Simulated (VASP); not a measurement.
# Dynamics of SrIr2 at finite temperature

How do the atoms of SrIr2 move at these temperatures? The start is a cell from a database of measured crystal structures.

Program: VASP 6.6.1. Level of theory: PBEsol; plane waves and PAW (Ir, Sr_sv). Results are calculated unless marked as measured.

The database entry behind the starting cell differs from later determinations by our own check (an axis about 1.2 % short against later determinations), so it need not match the best structure at ambient conditions.

### Step 1. The structure

The structure is cubic, space group Fd-3m (No. 227). Conventional cell: a = 7.700 Å, b = 7.700 Å, c = 7.700 Å, α = 90.00°, β = 90.00°, γ = 90.00°. Ir has 6 Ir at 2.72 Å and 6 Sr at 3.19 Å nearest. Sr has 12 Ir at 3.19 Å and 4 Sr at 3.33 Å nearest. Farther neighbours are not listed.

Coordinates:

```cif
data_structure
_symmetry_space_group_name_H-M 'Fd-3m:1'
_symmetry_Int_Tables_number 227
_cell_length_a 7.7000
_cell_length_b 7.7000
_cell_length_c 7.7000
_cell_angle_alpha 90.000
_cell_angle_beta 90.000
_cell_angle_gamma 90.000
_cell_volume 456.53
loop_
_atom_site_label
_atom_site_type_symbol
_atom_site_symmetry_multiplicity
_atom_site_Wyckoff_symbol
_atom_site_fract_x
_atom_site_fract_y
_atom_site_fract_z
_atom_site_occupancy
Ir1 Ir 16 d 0.37500 0.62500 0.37500 1
Sr1 Sr 8 a 0.25000 0.25000 0.25000 1
```

### Step 2. Relax the host

First cell and atoms are relaxed at a raised cutoff, so that later runs start from this functional's own cell.

Input file INCAR:

```
SYSTEM = SrIr2
PREC = Accurate
ENCUT = 350
EDIFF = 1E-06
NELM = 120
ISMEAR = 0
SIGMA = 0.1
LREAL = .FALSE.
ALGO = Normal
GGA = PS
NBANDS = 34
LORBIT = 11
LWAVE = .FALSE.
LCHARG = .FALSE.
KPAR = 4
IBRION = 2
NSW = 40
ISIF = 3
EDIFFG = -0.02
POTIM = 0.4
```

Input file POSCAR:

```
SrIr2
1.0
    0.0000000000      3.8500000000      3.8500000000
    3.8500000000      0.0000000000      3.8500000000
    3.8500000000      3.8500000000      0.0000000000
Ir Sr
4 2
Direct
    0.1250000000      0.6250000000      0.1250000000
    0.1250000000      0.1250000000      0.6250000000
    0.6250000000      0.1250000000      0.1250000000
    0.1250000000      0.1250000000      0.1250000000
    0.7500000000      0.7500000000      0.7500000000
    0.5000000000      0.5000000000      0.5000000000
```

Input file KPOINTS:

```
Automatic mesh
0
Gamma
4 4 4
0 0 0
```

Potentials, in the order of the species: Ir and Sr_sv (PBE family, release 64).

On the command line:

```console
mpirun -np 4 vasp_std
```

Log:

```text
[banner, memory and clock lines left out]
running    4 mpi-ranks, on    1 nodes
 distrk:  each k-point on    1 cores,    4 groups
 distr:  one band on    1 cores,    1 groups

 POSCAR found type information on POSCAR IrSr
 POSCAR found :  2 types and       6 ions
|                                                                             |
|               ----> ADVICE to this user running VASP <----                  |
|                                                                             |
|     You enforced a specific xc type in the INCAR file but a different       |
|     [... a line on the potential file left out ...]
|     I HOPE YOU KNOW WHAT YOU ARE DOING!                                     |
|                                                                             |

 LDA part: xc-table for (Slater+PW92), standard interpolation
 POSCAR, INCAR and KPOINTS ok, starting setup
 FFT: planning ... GRIDC
 FFT: planning ... GRID_SOFT
 FFT: planning ... GRID
 WAVECAR not read
 entering main loop
       N       E                     dE             d eps       ncg     rms          rms(c)
DAV:   1     0.419808558480E+03    0.41981E+03   -0.20473E+04   544   0.117E+03
DAV:   2    -0.635963516750E+01   -0.42617E+03   -0.41409E+03   546   0.418E+02
DAV:   3    -0.458568196643E+02   -0.39497E+02   -0.38345E+02   868   0.101E+02
DAV:   4    -0.484441512240E+02   -0.25873E+01   -0.25693E+01   832   0.230E+01
DAV:   5    -0.484970531968E+02   -0.52902E-01   -0.52773E-01   812   0.277E+00    0.598E+01
DAV:   6    -0.446452947884E+02    0.38518E+01   -0.29731E+01   808   0.314E+01    0.126E+01
DAV:   7    -0.443533778290E+02    0.29192E+00   -0.25593E+00   754   0.912E+00    0.108E+01
DAV:   8    -0.442737716596E+02    0.79606E-01   -0.36792E-01   734   0.274E+00    0.316E+00
DAV:   9    -0.442627571697E+02    0.11014E-01   -0.65172E-02   824   0.160E+00    0.120E+00
DAV:  10    -0.442618704206E+02    0.88675E-03   -0.66202E-03   752   0.412E-01    0.147E-01
DAV:  11    -0.442619066744E+02   -0.36254E-04   -0.55289E-04   844   0.130E-01    0.787E-02
DAV:  12    -0.442619021677E+02    0.45067E-05   -0.15583E-04   760   0.623E-02    0.179E-02
DAV:  13    -0.442619009328E+02    0.12348E-05   -0.11143E-05   744   0.206E-02    0.244E-03
DAV:  14    -0.442619009893E+02   -0.56426E-07   -0.61570E-07   346   0.492E-03
   1 F= -.44261901E+02 E0= -.44248114E+02  d E =-.442619E+02
 curvature:   0.00 expect dE= 0.000E+00 dE for cont linesearch  0.000E+00
 trial: gam= 0.00000 g(F)=  0.220E-49 g(S)=  0.109E+00 ort = 0.000E+00 (trialstep = 0.100E+01)
 search vector abs. value=  0.109E+00
 bond charge predicted
       N       E                     dE             d eps       ncg     rms          rms(c)
DAV:   1    -0.451248302219E+02   -0.86293E+00   -0.24258E+01   578   0.416E+01    0.104E+01
DAV:   2    -0.443295498561E+02    0.79528E+00   -0.35101E+00   642   0.133E+01    0.193E+00
DAV:   3    -0.442585590746E+02    0.70991E-01   -0.19647E-01   704   0.242E+00    0.914E-01
DAV:   4    -0.442414468641E+02    0.17112E-01   -0.14489E-01   826   0.152E+00    0.193E+00
DAV:   5    -0.442428594031E+02   -0.14125E-02   -0.11344E-02   714   0.431E-01    0.160E+00
DAV:   6    -0.442455978177E+02   -0.27384E-02   -0.51488E-03   712   0.384E-01    0.798E-01
DAV:   7    -0.442470790506E+02   -0.14812E-02   -0.33458E-03   984   0.222E-01    0.236E-01
DAV:   8    -0.442469939184E+02    0.85132E-04   -0.39673E-04   906   0.977E-02    0.144E-01
DAV:   9    -0.442469929558E+02    0.96257E-06   -0.60076E-05   796   0.369E-02    0.766E-02
DAV:  10    -0.442469925558E+02    0.40005E-06   -0.30311E-06   534   0.992E-03
   2 F= -.44246993E+02 E0= -.44234131E+02  d E =0.149084E-01
 trial-energy change:    0.014908  1 .order    0.017644   -0.108958    0.144246
 step:   0.4463(harm=  0.4303)  dis= 0.00000  next Energy=   -44.286460 (dE=-0.246E-01)
 bond charge predicted
       N       E                     dE             d eps       ncg     rms          rms(c)
DAV:   1    -0.445515717975E+02   -0.30458E+00   -0.73489E+00   564   0.230E+01    0.488E+00
DAV:   2    -0.443138991712E+02    0.23767E+00   -0.11410E+00   712   0.751E+00    0.130E+00
DAV:   3    -0.442911699845E+02    0.22729E-01   -0.65066E-02   780   0.131E+00    0.755E-01
DAV:   4    -0.442851084181E+02    0.60616E-02   -0.47568E-02   846   0.859E-01    0.126E+00
DAV:   5    -0.442855054416E+02   -0.39702E-03   -0.39816E-03   708   0.227E-01    0.120E+00
DAV:   6    -0.442859376749E+02   -0.43223E-03   -0.21261E-03   900   0.238E-01    0.110E+00
DAV:   7    -0.442916910156E+02   -0.57533E-02   -0.95495E-03   596   0.599E-01    0.206E+00
DAV:   8    -0.442900695978E+02    0.16214E-02   -0.50996E-03   786   0.513E-01    0.305E+00
DAV:   9    -0.442918839736E+02   -0.18144E-02   -0.49860E-04   944   0.883E-02    0.345E+00
DAV:  10    -0.442914461264E+02    0.43785E-03   -0.36081E-05   830   0.377E-02    0.331E+00
DAV:  11    -0.442879257313E+02    0.35204E-02   -0.43934E-03   900   0.390E-01    0.181E+00
DAV:  12    -0.442866595984E+02    0.12661E-02   -0.48727E-03   990   0.395E-01    0.519E-01
DAV:  13    -0.442866284588E+02    0.31140E-04   -0.47993E-04   768   0.131E-01    0.155E-01
DAV:  14    -0.442866449919E+02   -0.16533E-04   -0.17302E-04   934   0.602E-02    0.184E-02
DAV:  15    -0.442866429343E+02    0.20576E-05   -0.37488E-06   534   0.120E-02    0.151E-02
DAV:  16    -0.442866423775E+02    0.55676E-06   -0.13306E-06   318   0.546E-03
   3 F= -.44286642E+02 E0= -.44273290E+02  d E =-.247414E-01
 curvature:  -0.21 expect dE=-0.296E-06 dE for cont linesearch -0.296E-06
 trial: gam=-0.00354 g(F)=  0.317E-50 g(S)=  0.138E-05 ort = 0.387E-03 (trialstep = 0.889E+00)
 search vector abs. value=  0.117E-09
 reached required accuracy - stopping structural energy minimisation
```

Elapsed: 59 s, on 4 MPI ranks of AMD EPYC 7R43, shared host; peak memory 0.77 GiB; 3.8 min of CPU time.

Lines that name or quote the potential files are left out of all logs, and their timing lines are given in words.

OUTCAR, selected parts (step 2):

```text
ion  position               nearest neighbor table
   1  0.125  0.625  0.125-   4 2.72   2 2.72   2 2.72   3 2.72   4 2.72   3 2.72   6 3.19   5 3.19
                             5 3.19   6 3.19   5 3.19   6 3.19
   2  0.125  0.125  0.625-   4 2.72   1 2.72   3 2.72   4 2.72   1 2.72   3 2.72   5 3.19   5 3.19
                             6 3.19   6 3.19   5 3.19   6 3.19
   3  0.625  0.125  0.125-   4 2.72   2 2.72   1 2.72   1 2.72   2 2.72   4 2.72   6 3.19   5 3.19
                             6 3.19   5 3.19   6 3.19   5 3.19
   4  0.125  0.125  0.125-   1 2.72   2 2.72   3 2.72   2 2.72   1 2.72   3 2.72   5 3.19   6 3.19
                             5 3.19   6 3.19   5 3.19   6 3.19
   5  0.750  0.750  0.750-   1 3.19   2 3.19   3 3.19   1 3.19   3 3.19   4 3.19   2 3.19   3 3.19
                             4 3.19   1 3.19   2 3.19   4 3.19   6 3.33   6 3.33   6 3.33   6 3.33
   6  0.500  0.500  0.500-   1 3.19   2 3.19   4 3.19   2 3.19   3 3.19   4 3.19   1 3.19   3 3.19
                             4 3.19   1 3.19   2 3.19   3 3.19   5 3.33   5 3.33   5 3.33   5 3.33

  LATTYP: Found a face centered cubic cell.
 ALAT       =     7.7000000000

 Subroutine GETGRP returns: Found 48 space group operations
 (whereof 24 operations were pure point group operations)

The static configuration has the point symmetry T_d .
 The point group associated with its full space group is O_h .

 Found      8 irreducible k-points:

   k-points           NKPTS =      8   k-points in BZ     NKDIM =      8   number of bands    NBANDS=     34

   dimension x,y,z NGX =    36 NGY =   36 NGZ =   36
   dimension x,y,z NGXF=    72 NGYF=   72 NGZF=   72

   ENCUT  =  350.0 eV  25.72 Ry    5.07 a.u.   8.31  8.31  8.31*2*pi/ulx,y,z

   NELECT =      56.0000    total number of electrons

 k-points in reciprocal lattice and weights: Automatic mesh
   0.00000000  0.00000000  0.00000000       0.016
   0.25000000  0.00000000  0.00000000       0.125
   0.50000000  0.00000000  0.00000000       0.062
   0.25000000  0.25000000  0.00000000       0.094
   0.50000000  0.25000000  0.00000000       0.375
  -0.25000000  0.25000000  0.00000000       0.188
   0.50000000  0.50000000  0.00000000       0.047
  -0.25000000  0.50000000  0.25000000       0.094

 average (electrostatic) potential at core
       1 -51.5660       2 -51.5660       3 -51.5660       4 -51.5660       5 -33.3179
       6 -33.3179

 E-fermi :   5.9667

 k-point     1 :       0.0000    0.0000    0.0000
  band No.  band energies     occupation
    ...
     22       5.7773      1.99261
     23       5.7773      1.99261
     24       5.7773      1.99261
     25       5.8545      1.88743
     26       5.8545      1.88743
     27       6.9083      0.00000
     28       6.9083      0.00000
     29       7.3146      0.00000
     30       7.4649      0.00000
     31       7.4649      0.00000
    ...

 k-point     2 :       0.2500    0.0000    0.0000
  band No.  band energies     occupation
    ...
     23       5.0862      2.00000
     24       5.2716      2.00000
     25       5.7228      1.99944
     26       5.7772      1.99265
     27       5.7772      1.99265
     28       6.2956      0.00000
     29       6.2956      0.00000
     30       7.5288      0.00000
     31       8.0964      0.00000
     32       8.0964      0.00000
    ...

 k-point     3 :       0.5000    0.0000    0.0000
  band No.  band energies     occupation
    ...
     23       4.3456      2.00000
     24       4.3456      2.00000
     25       5.6267      2.00000
     26       5.6267      2.00000
     27       5.6696      1.99997
     28       6.0580      0.19688
     29       6.0580      0.19688
     30       7.9877      0.00000
     31       8.3549      0.00000
     32       8.6641      0.00000
    ...

  Total       -0.0084507     -0.0084507     -0.0084507     -0.0000000     -0.0000000      0.0000000
  in kB       -0.1210904     -0.1210904     -0.1210904     -0.0000000     -0.0000000      0.0000000
  external PRESSURE =      -0.1210904 kB  Pullay stress =       0.0000000 kB

  energy-cutoff  :      350.00
  volume of cell :      111.81
      direct lattice vectors                 reciprocal lattice vectors
     0.000000000  3.823735036  3.823735036    -0.130762199  0.130762199  0.130762199
     3.823735036 -0.000000000  3.823735036     0.130762199 -0.130762199  0.130762199
     3.823735036  3.823735036  0.000000000     0.130762199  0.130762199 -0.130762199

 POSITION                                       TOTAL-FORCE (eV/Angst)
 -----------------------------------------------------------------------------------
      2.86780      0.95593      2.86780         0.000000     -0.000000      0.000000
      2.86780      2.86780      0.95593         0.000000     -0.000000      0.000000
      0.95593      2.86780      2.86780         0.000000     -0.000000      0.000000
      0.95593      0.95593      0.95593         0.000000     -0.000000      0.000000
      5.73560      5.73560      5.73560        -0.000000      0.000000     -0.000000
      3.82374      3.82374      3.82374         0.000000     -0.000000      0.000000
 -----------------------------------------------------------------------------------
    total drift:                                0.000000      0.000000      0.000000

  FREE ENERGIE OF THE ION-ELECTRON SYSTEM (eV)
  ---------------------------------------------------
  free  energy   TOTEN  =       -44.2866423775 eV

  energy  without entropy=      -44.2599380444  energy(sigma->0) =      -44.27329021

 reached required accuracy - stopping structural energy minimisation

 total charge
# of ion       s       p       d       tot
------------------------------------------
    1        0.740   0.520   6.995   8.255
    2        0.740   0.520   6.995   8.255
    3        0.740   0.520   6.995   8.255
    4        0.740   0.520   6.995   8.255
    5        2.038   5.755   0.350   8.143
    6        2.038   5.755   0.350   8.143
--------------------------------------------------
tot          7.037  13.587  28.680  49.304

[... 3 further parts left out ...]
```

CONTCAR:

```
SrIr2
   1.00000000000000
     0.0000000000000000    3.8237350361083604    3.8237350361083604
     3.8237350361083604   -0.0000000000000000    3.8237350361083604
     3.8237350361083604    3.8237350361083604    0.0000000000000000
  Ir              Sr
     4     2
Direct
     0.1250000000000000    0.6250000000000000    0.1250000000000000
     0.1250000000000000    0.1250000000000000    0.6250000000000000
     0.6250000000000000    0.1250000000000000    0.1250000000000000
     0.1250000000000000    0.1250000000000000    0.1250000000000000
     0.7500000000000000    0.7500000000000000    0.7500000000000000
     0.5000000000000000    0.5000000000000000    0.5000000000000000
```

The k-mesh is coarse for a metal. The PAW data sets were made with PBE, which is usual practice but a small mismatch for other functionals. The run keeps the 48 symmetry operations of its start, so it cannot find a distortion of lower symmetry.

The steps of the relaxation:

| step | energy less that of the first step (eV) | largest force (eV/Å) | pressure (GPa) | volume (Å³) |
| --- | --- | --- | --- | --- |
| 1 | 0.0000 | 0.0000 | -3.34 | 114.13 |
| 2 | 0.0149 | 0.0000 | 4.62 | 108.98 |
| 3 | -0.0247 | 0.0000 | -0.01 | 111.81 |

| conventional cell, symmetrised | before | after | change |
| --- | --- | --- | --- |
| a (Å) | 7.700 | 7.647 | -0.7 % |
| b (Å) | 7.700 | 7.647 | -0.7 % |
| c (Å) | 7.700 | 7.647 | -0.7 % |
| volume (Å³/atom) | 19.02 | 18.64 | -2.0 % |

The relaxed structure:

```xyz
6
Lattice="0.0000 3.8237 3.8237 3.8237 0.0000 3.8237 3.8237 3.8237 0.0000" Properties=species:S:1:pos:R:3 pbc="T T T"
Ir    2.8678    0.9559    2.8678
Ir    2.8678    2.8678    0.9559
Ir    0.9559    2.8678    2.8678
Ir    0.9559    0.9559    0.9559
Sr    5.7356    5.7356    5.7356
Sr    3.8237    3.8237    3.8237
```

Numbers from this step:

```yaml
electronic_cycles: 40
electrons: 56
free_energy_toten: -44.29 eV
energy_at_zero_smearing: -44.27 eV
fermi_energy: 5.967 eV
labelled_metallic_from_the_levels_on_this_mesh: yes
```

The run ended after 3 ionic steps, 0.025 eV below its first step, once forces and stress met EDIFFG = -0.02.

[end of part 1 of 3]

[Lines on the potential files, build, host, timing and source positions are cut from VASP's logs without a mark.]

[Logs are printed without paths, hosts, clocks, repeated set-up lines and the standing remarks that a program may print on its own settings, such as how far it seeks lower states.]

[Hosts, paths, dates, database ids (printed as entryN), source tags and the programs' standing remarks are cut or masked in the printed files.]

[Runs that stopped without an error message from VASP are left out.]
